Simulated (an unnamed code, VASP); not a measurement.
# Bi2Te3 (Tellurobismuthite) in two plane-wave programs, part 2 of 2

One calculation is typed for both programs; each brings its own data sets. How far apart do they land? The cell is taken from a series of runs on this material, whose earlier steps may have relaxed, scaled, displaced or heated it; both programs get it as it stands.

VASP 6.6.1 and the unnamed code.

So far. Step 2 (VASP: single point, HSE06): The run ends at a pressure of -0.18 GPa, with forces up to 0.35 eV/Å.

## (3) the unnamed code: single point, HSE06

Level of this step: the unnamed code beside VASP: Kohn-Sham DFT, plane waves, HSE06 (unnamed code).

The unnamed code runs on its PAW soft_1 files.

The same cell, functional and mesh now go to the unnamed code, which takes its cutoff from its data sets.

Input file input.yaml:

```yaml
crystal:
  lattice:
    - [2.193, 1.2661291403, 10.2673233334]
    - [-2.193, 1.2661291403, 10.2673233334]
    - [0.0, -2.5322582807, 10.2673233334]
  atoms:
    - { symbol: Bi, position: [0.3996192447, 0.3996192447, 0.3996192447] }
    - { symbol: Bi, position: [0.6003807553, 0.6003807553, 0.6003807553] }
    - { symbol: Te, position: [0.0, 0.0, 0.0] }
    - { symbol: Te, position: [0.2105025148, 0.2105025148, 0.2105025148] }
    - { symbol: Te, position: [0.7894974852, 0.7894974852, 0.7894974852] }
kpoints:
  mp_grid: { grid: [4, 4, 4] }
  band_path:
    path:
      - [0.0, 0.0, 0.0]
      - [0.5, 0.5, 0.5]
      - [0.82299161, 0.17700839, 0.5]
      - [0.5, -0.17700839, 0.17700839]
      - [0.5, 0.0, 0.0]
      - [0.3385042, -0.3385042, 0.0]
      - [0.6614958, 0.0, 0.3385042]
      - [0.5, 0.0, 0.5]
    npoints: 1
hamiltonian:
  xc: hse06
  pseudopotentials: { kind: paw, paw: { folder: soft_1 } }
scf:
  occupations: { method: fixed }
  n_extra_bands: 5
output:
  eigenvalues: true
```

On the command line:

```bash
dft run input.yaml --threads 2 --pin off --max-ram 73728MiB --backend cuda --events-out ev --progress --plain --runs-dir out --devices 1 --max-vram 13GiB
```

Numbers of over 12 decimals in the logs are rounded to 6 here.

The log of the run:

```text
basis.fft_grid_basis auto: the FFT boxes are laid along the combinations [[1, 0, -1], [0, 1, -1], [0, 0, 1]] of the cell's own vectors, 4.386, 4.386 and 10.575 Å long. The dense box has 30×30×72 points. Along the cell's own vectors, as sized, it would have 72×72×72, 5.76 times as many. Of the 12 symmetry operations that the crystal satisfies within crystal.symmetry.tolerance (time reversal apart; of a slab, those tha [...]
scf.n_extra_bands = 5 over 39 filled bands (N_el = 78.0): the run solves 44 bands
GPUs: using 1 of 1 available (devices: 1).
Engine: dft, x86_64-unknown-linux-gnu
Pseudopotentials: kind: paw
Pseudopotential: Bi, paw, valence charge 15, recommended cutoff 420 eV (normal), soft_1/Bi.paw
Pseudopotential: Te, paw, valence charge 16, recommended cutoff 420 eV (normal), soft_1/Te.paw
Functional definition: HSE06
  parameter a = 0.25
  parameter omega = 0.11/bohr
  exchange = pbe_x - a*pbe_x_sr(omega) + a*exact_x_sr(omega)
  correlation = pbe_c
davidson cushion auto → on  (no smearing: the cushion is to keep the highest requested band from converging to the state above it; pin scf.eigensolver.cushion to override)
device memory: the entry about to start is reckoned to put 1.8 GiB on a device that reports 44.5 GiB free (of which the cap on the GPU budget leaves the run 13.0 GiB)
GPU FFT provider: cuFFT
GPU libraries: cuBLAS 13.8.2, cuFFT 12.4.0, cuSOLVER 12.3.4
Crystal: 5 atoms, lattice volume = 171.051 Å³
Basis set: ecut = 420 eV, 3359 PW (Γ), FFT grids on a1−a3, a2−a3, a3
Bands: 44, of which v1, the nominal top of the filled ones, is band 39 counted from 1 (38 counted from 0)
Symmetry: 12 space group operations
Space group: R-3m (ITA 166), of the structure as read, at distance tolerance 5.6e-5 Å
k-points: 13 of 64
Non-local potential: Bi, projectors of the file, l = 0: 2, l = 1: 2, l = 2: 2, l = 3: 1
Non-local potential: Te, projectors of the file, l = 0: 2, l = 1: 2, l = 2: 2, l = 3: 1
PAW form: soft (Blöchl's): semilocal exchange-correlation on the pseudo side does not see the compensation charge
PAW frozen core: Bi, regenerated for the run's functional, and the local potential with it (the file was generated under x = pbe(κ = 0.804, μ = 0.219515), c = pbe(β = 0.066725))
PAW frozen core: Te, regenerated for the run's functional, and the local potential with it (the file was generated under x = pbe(κ = 0.804, μ = 0.219515), c = pbe(β = 0.066725))
PAW one-centre angular grid: Bi, 590 points (default); XC on 64 Gauss nodes
PAW one-centre angular grid: Te, 590 points (default); XC on 64 Gauss nodes
Initial density: superposition of atomic densities (chi_scale 0.1, normalization cell, long waves kept (reshape's long-wave potential 0.06 eV rms))
Initial wavefunctions: pseudopotential atomic-orbital guess
GPU buffer pool allocated for 64800 grid points (all kernels)
GPU transforms: local potential and band sums: pruned to the plane-wave sphere, on 30×30×72
Functional: x = pbe(κ = 0.804, μ = 0.219515), c = pbe(β = 0.066725), warm-up for x = pbe(κ = 0.804, μ = 0.219515) + 0.25 (exact − pbe) at short range (hse, ω = 0.207870 Å⁻¹), c = pbe(β = 0.066725); HSE06 as pw.x's `hse` composes it (authors' and Libxc's form: `xc: wpbeh`)
iter 1 solved again at ethr=8.93e-4 eV; its pass at ethr=1.00e-1 eV (dr2=6.97e-1 eV) is discarded
SCF iter   1: F=—  HF=-45739.894044 eV  |F-HF|=—  |Δ(HF+E_count)|=         —  Δρ=1.55e-2  dr2=6.79e-1  ethr=8.93e-4  ⟨swp⟩=5.7  Hψ=3157  notcnv=0
preconditioner: auto → none  [insulator: Δε(μ)=0.385 eV  Ē_g=7.626 eV  n_scr=42 (ndim 8)  ℏωp=15.0 eV  f_vac=0.008]
SCF iter   2: F=—  HF=-45739.806583 eV  |F-HF|=—  |Δ(HF+E_count)|=   8.75e-2  Δρ=7.23e-3  dr2=1.34e-1  ethr=8.71e-4  ⟨swp⟩=4.0  Hψ=1493  notcnv=0
SCF iter   3: F=—  HF=-45739.788122 eV  |F-HF|=—  |Δ(HF+E_count)|=   1.85e-2  Δρ=4.13e-3  dr2=4.81e-2  ethr=1.71e-4  ⟨swp⟩=4.3  Hψ=1490  notcnv=0  defer=2
SCF iter   4: F=—  HF=-45739.826388 eV  |F-HF|=—  |Δ(HF+E_count)|=   3.83e-2  Δρ=4.51e-3  dr2=3.58e-1  ethr=6.17e-5  ⟨swp⟩=4.1  Hψ=1474  notcnv=0  recentre
iter 5 solved again at ethr=5.74e-6 eV; its pass at ethr=6.17e-5 eV (dr2=4.48e-3 eV) is discarded
SCF iter   5: F=—  HF=-45739.787893 eV  |F-HF|=—  |Δ(HF+E_count)|=   3.85e-2  Δρ=1.42e-3  dr2=4.59e-3  ethr=5.74e-6  ⟨swp⟩=2.3  Hψ=2689  notcnv=0
SCF iter   6: F=—  HF=-45739.788272 eV  |F-HF|=—  |Δ(HF+E_count)|=   3.79e-4  Δρ=3.01e-4  dr2=1.57e-4  ethr=5.74e-6  ⟨swp⟩=3.0  Hψ=1290  notcnv=0
SCF iter   7: F=—  HF=-45739.788319 eV  |F-HF|=—  |Δ(HF+E_count)|=   4.69e-5  Δρ=1.36e-4  dr2=1.31e-5  ethr=2.02e-7  ⟨swp⟩=4.1  Hψ=1715  notcnv=0
SCF iter   8: F=-45739.788318 eV  HF=-45739.788323 eV  |F-HF|=4.61e-6  |Δ(HF+E_count)|=   3.67e-6  Δρ=4.53e-5  dr2=4.50e-6  ethr=1.68e-8  ⟨swp⟩=4.0  Hψ=1771  notcnv=0
SCF 1 stopped early in 8 iterations: F = -45739.788318 eV  dr2 = 4.50e-6
  greatest PAW one-centre occupation: 0.998 electrons in one spin orbital (limit 2), on the Te atom at site 4 (counted from 0), in its partial waves of l = 2
device memory: the entry about to start is reckoned to put 2.5 GiB (of the 2.6 GiB reckoned in all, the device holds 0.1 GiB already) on a device that reports 44.5 GiB free (of which the cap on the GPU budget leaves the run 13.0 GiB)
GPU FFT provider: cuFFT
GPU libraries: cuBLAS 13.8.2, cuFFT 12.4.0, cuSOLVER 12.3.4
Initial density: handed on by an earlier stage of this run
Initial wavefunctions: those handed on with the density
GPU buffer pool allocated for 64800 grid points (all kernels)
GPU transforms: local potential and band sums: pruned to the plane-wave sphere, on 30×30×72
Functional: x = pbe(κ = 0.804, μ = 0.219515) + 0.25 (exact − pbe) at short range (hse, ω = 0.207870 Å⁻¹), c = pbe(β = 0.066725); HSE06 as pw.x's `hse` composes it (authors' and Libxc's form: `xc: wpbeh`)
Exchange kernel: α = 0.2500, screened, ω = 0.2079 Å⁻¹, Wigner–Seitz truncation, v(0) = 1041.6064 eV·Å³, q-mesh 4×4×4, nearest image of the exchange supercell L = 17.54 Å, pair-density grid 27×27×72, without the augmentation charges, whose exchange is taken in its separable form by FFT convolution over the k-point mesh (the finest that the files' search goes to), smooth part of the exact exchange by density-matrix convolution in up to 4.90 GiB of GPU memory as planned if the GPU has room (build and FFT work areas not counted)
Frozen-core exchange: fock
SCF iter   1: F=—  HF=-45760.159634 eV  |F-HF|=—  |Δ(HF+E_count)|=         —  Δρ=3.75e-3  dr2=3.73e-2  ethr=5.76e-8  ⟨swp⟩=9.8  Hψ=3542  notcnv=0
preconditioner: auto → none  [insulator: Δε(μ)=0.680 eV  Ē_g=8.565 eV  n_scr=42 (ndim 8)  ℏωp=15.0 eV  f_vac=0.017]
SCF iter   2: F=—  HF=-45760.150105 eV  |F-HF|=—  |Δ(HF+E_count)|=   9.53e-3  Δρ=9.79e-4  dr2=3.24e-3  ethr=5.76e-8  ⟨swp⟩=7.0  Hψ=2747  notcnv=0  defer=5
SCF iter   3: F=—  HF=-45760.164329 eV  |F-HF|=—  |Δ(HF+E_count)|=   1.42e-2  Δρ=7.20e-4  dr2=8.56e-4  ethr=5.76e-8  ⟨swp⟩=5.6  Hψ=2644  notcnv=0  defer=1
SCF iter   4: F=—  HF=-45760.164100 eV  |F-HF|=—  |Δ(HF+E_count)|=   2.29e-4  Δρ=5.76e-5  dr2=5.21e-5  ethr=5.76e-8  ⟨swp⟩=4.5  Hψ=1995  notcnv=0
SCF iter   5: F=—  HF=-45760.164440 eV  |F-HF|=—  |Δ(HF+E_count)|=   3.41e-4  Δρ=9.26e-5  dr2=3.00e-5  ethr=7.44e-9  ⟨swp⟩=5.0  Hψ=2102  notcnv=0
SCF iter   6: F=-45760.164434 eV  HF=-45760.164434 eV  |F-HF|=3.70e-7  |Δ(HF+E_count)|=   6.31e-6  Δρ=1.01e-5  dr2=1.89e-6  ethr=7.44e-9  ⟨swp⟩=4.0  Hψ=1582  notcnv=0
SCF 2 stopped early in 6 iterations: F = -45760.164434 eV  dr2 = 1.89e-6
hybrid outer 1: dexx = +1.672e-2 eV, tail = 6.99e-5 eV
GPU FFT provider: cuFFT
GPU libraries: cuBLAS 13.8.2, cuFFT 12.4.0, cuSOLVER 12.3.4
GPU buffer pool allocated for 64800 grid points (all kernels)
GPU transforms: local potential and band sums: pruned to the plane-wave sphere, on 30×30×72
Exchange kernel: α = 0.2500, screened, ω = 0.2079 Å⁻¹, Wigner–Seitz truncation, v(0) = 1041.6064 eV·Å³, q-mesh 4×4×4, nearest image of the exchange supercell L = 17.54 Å, pair-density grid 27×27×72, without the augmentation charges, whose exchange is taken in its separable form by FFT convolution over the k-point mesh (the finest that the files' search goes to), smooth part of the exact exchange by density-matrix convolution in up to 4.90 GiB of GPU memory as planned if the GPU has room (build and FFT work areas not counted)
Frozen-core exchange: fock
SCF iter   1: F=—  HF=-45760.163826 eV  |F-HF|=—  |Δ(HF+E_count)|=         —  Δρ=3.17e-5  dr2=2.43e-6  ethr=4.48e-7  ⟨swp⟩=3.1  Hψ=1291  notcnv=0
preconditioner: auto → none  [insulator: Δε(μ)=0.696 eV  Ē_g=8.562 eV  n_scr=42 (ndim 8)  ℏωp=15.0 eV  f_vac=0.016]
SCF iter   2: F=—  HF=-45760.163826 eV  |F-HF|=—  |Δ(HF+E_count)|=   4.84e-7  Δρ=1.35e-5  dr2=4.19e-7  ethr=2.85e-9  ⟨swp⟩=4.0  Hψ=1982  notcnv=0
SCF iter   3: F=-45760.163827 eV  HF=-45760.163827 eV  |F-HF|=1.91e-8  |Δ(HF+E_count)|=   1.00e-6  Δρ=4.24e-6  dr2=4.14e-8  ethr=2.90e-10  ⟨swp⟩=4.8  Hψ=1788  notcnv=0
SCF 3 converged in 3 iterations: F = -45760.163827 eV  dr2 = 4.14e-8
hybrid outer 2: dexx = +1.138e-6 eV, tail = 1.16e-7 eV, Δε = 2.39e-3 eV (about 1.41e-4 eV left of the loop's levels)
the search or the solves at the SCF's close seem to have found levels that the self-consistency loop had missed (the run counts 1). By its estimate they hold under 1e-12 electrons; where the run keeps them, the occupations were computed again with them
device memory: the entry about to start is reckoned to put 1.0 GiB on a device that reports 44.3 GiB free (of which the cap on the GPU budget leaves the run 13.0 GiB)
NSCF: frozen V_eff on 8 k-points
hybrid SCF converged: 2 outer / 9 inner (+8 warm-up), last move |dexx| = 1.14e-6 eV, tail = 1.16e-7 eV
Stability not checked: this state was not tested for a lower state beside it, because the functional holds exact exchange (a hybrid, or Hartree-Fock), whose exchange loop this test does not read (fock_operator; see scf.lower_state_search)
Free energy (F): -45760.163827 eV
Frozen-core exchange: fock
Harris-Foulkes:  -45760.163827 eV  (|F-HF|=1.91e-8)
Internal energy: -45760.163827 eV  (E = F + TS)
E sigma→0 (E₀):  -45760.163827 eV
Fermi energy:    8.892828 eV
--- Per-component energies (eV) ---
  E_band       = -1155.544397
  E_kinetic    = 1016.150076
  E_local      = -7622.860089  (includes V_loc(G=0)·N_el)
  E_nonlocal   = 1008.059248
  E_hartree    = 3468.843259
  E_xc         = -539.671818
  E_vxc        = -455.858290  (∫ρ·V_xc dr)
  E_exx        = -205.009386  (= α·E_x^exact, valence–valence)
  E_paw        = -35284.518589  (= ΣΔE_a)
  E_vpaw       = -1628.698649  (= ΣTr[D̂ρ^β])
  E_aug_tail   = 0.000684  (compensation charges beyond the density's cutoff)
  E_ewald      = -7600.917738
  E_core_change = -0.239474  (= ΣΔE_core)
  E_smearing   = -0.000000  (= −TS)
  E_closure    = -0.000000  (closes the sum)
  Σ components = -45760.163827   (vs F -45760.163827, Δ=7.28e-12)
--- Band table (eV; the first three rows and the last of 13) ---
  k-point 0: bands = [... 35 lower, 7.0121, 7.8895, 7.8895, 8.8928, 9.5890, 9.9088, 9.9088, 11.3152, ... 1 higher]
  k-point 1: bands = [... 35 lower, 6.7780, 7.7769, 7.8885, 8.2222, 10.2713, 10.7557, 10.7645, 11.9076, ... 1 higher]
  k-point 2: bands = [... 35 lower, 5.6993, 6.3055, 7.8060, 8.2909, 9.8581, 10.3673, 12.0671, 12.1765, ... 1 higher]
  k-point 12: bands = [... 35 lower, 7.3312, 7.6256, 7.6256, 8.4914, 10.0505, 10.3681, 10.3681, 10.9849, ... 1 higher]
```

Wall time 43 s (1 × NVIDIA H100 80GB HBM3 (shared by up to 6 runs) with 2 threads of AMD EPYC 7R13 (Zen 3), shared host); peak memory 1.8 GiB.

The column dr2 measures how far the density is from self-consistency, as an energy; F and HF (Harris–Foulkes) agree once it is small.

## (4) Differences

Known differences besides the potentials themselves: exact exchange at q = 0 is treated differently, which shows on coarse meshes; VASP keeps PBE cores, the unnamed code makes them for the functional; fixed occupations in the unnamed code, narrow Gaussian smearing in VASP; the data sets hold 78 valence electrons in the unnamed code (on its PAW soft_1 files) and 48 in VASP; the cutoff is 420 eV in the unnamed code and 400 eV in VASP; VASP takes a coarser grid for exact exchange (PRECFOCK = Fast). Total energies have different zeros and are not compared.

Both answers:

| quantity | unnamed code | VASP | difference |
| --- | --- | --- | --- |
| gap on the k mesh (eV) | 0.696 | 0.643 | +0.053 |

A gap on the mesh is an upper bound, since the band edges may lie between its points; neither run holds spin-orbit coupling, which can move the band edges of a compound of Bi.

## (5) What came out

- difference in gap on the k mesh (single point, HSE06): 0.053 eV

**Reading.** The difference in gap on the k mesh is 0.053 eV (single point, HSE06), within the 0.08 eV picked in this series as the mark of a large difference. The data sets hold unlike numbers of valence electrons (78 in the unnamed code and 48 in VASP), so part of the differences may come from the potentials. Such differences can come from data sets, numerical settings and the points named under the comparisons, not from the functional's error against experiment.

[Lines on the potential files, build, host, timing and source positions are cut from VASP's logs without a mark.]

[Logs are printed without paths, hosts, clocks, repeated set-up lines and the standing remarks that a program may print on its own settings, such as how far it seeks lower states.]

[Hosts, paths, dates, database ids (printed as entryN), source tags and the programs' standing remarks are cut or masked in the printed files.]

[VASP runs that did not converge can be left out without a line of their own.]
